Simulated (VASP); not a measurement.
Set up this calculation in VASP 6.6.1, as an ASE script.

| Quantity | Value |
| --- | --- |
| Task | band structure |
| Functional | revPBE |
| Dispersion | D3(BJ) |
| Potentials or basis | VASP PAW PBE potentials, release 64 (As, P_h) |
| Cutoff | 900 eV |
| k mesh | 9 × 9 × 9 |
| Occupations | gaussian, width 0.05 eV |
| Spin | no spin polarisation |
| Further INCAR settings | ALGO = Normal; EDIFF = 1.00e-07; ISYM = 0 |

Crystal: AsP.

```
CELL_PARAMETERS angstrom
1.84263 1.06384 3.32627
-1.84263 1.06384 3.32627
0.00000 -2.12769 3.32627
ATOMIC_POSITIONS crystal
As 0.81269 0.76999 0.76341
P 0.26419 0.19995 0.19295
```

The cell comes from a database or a generator and needn't be the stable form of this composition.

The cell isn't the ideal one: atoms moved at random, drawn with an rms of 0.15 Å.

One way to write it, as run:

run.py

```python
from ase import Atoms
from ase.calculators.vasp import Vasp
from ase.dft.bandgap import bandgap

atoms = Atoms(
    ['As', 'P'],
    cell=[[1.8426322155, 1.0638442056, 3.3262746275], [-1.8426322155, 1.0638442056, 3.3262746275], [0.0, -2.1276884113, 3.3262746275]],
    scaled_positions=[[0.812688, 0.769986, 0.76341], [0.264191, 0.199945, 0.192953]],
    pbc=True,
)
calc = Vasp(
    directory='calc',
    xc='revpbe',
    pp='PBE',
    setups={'base': 'minimal', 'P': '_h'},
    prec='Accurate',
    encut=900,
    ediff=1e-07,
    ismear=0,
    sigma=0.05,
    lreal=False,
    lasph=True,
    nelm=80,
    algo='Normal',
    isif=2,
    lwave=False,
    lcharg=True,
    ivdw=12,
    kpts=[9, 9, 9],
    gamma=True,
)
atoms.calc = calc

print('energy (eV):', atoms.get_potential_energy())
print('free energy (eV):', atoms.get_potential_energy(force_consistent=True))
efermi = calc.get_fermi_level()
print('Fermi level (eV):', efermi)
path = atoms.cell.bandpath(npoints=60, eps=1e-4)
print('path:', path.path)
calc.set(kpts=path.kpts, reciprocal=True, icharg=11, isym=0, lcharg=False)
calc.calculate(atoms)
print('gap on the path (eV):', bandgap(calc, efermi=efermi)[0])
print('direct gap on the path (eV):', bandgap(calc, efermi=efermi, direct=True)[0])
```

Potentials or basis: VASP PAW PBE potentials, release 64 (As, P_h).

Run with:

```console
$ python run.py
```

It gave:

```
Band gap along the path    : none (metal or under the smearing width)
Dispersion energy per atom : -0.808 eV
```

Caveat: the log is that of the step along the path at fixed density, whose energy, stress, charges and moments have no meaning.

Wall time 5 min on 1 thread of Intel(R) Xeon(R) Platinum 8488C (Sapphire Rapids), on a shared host, peak memory 0.26 GiB.
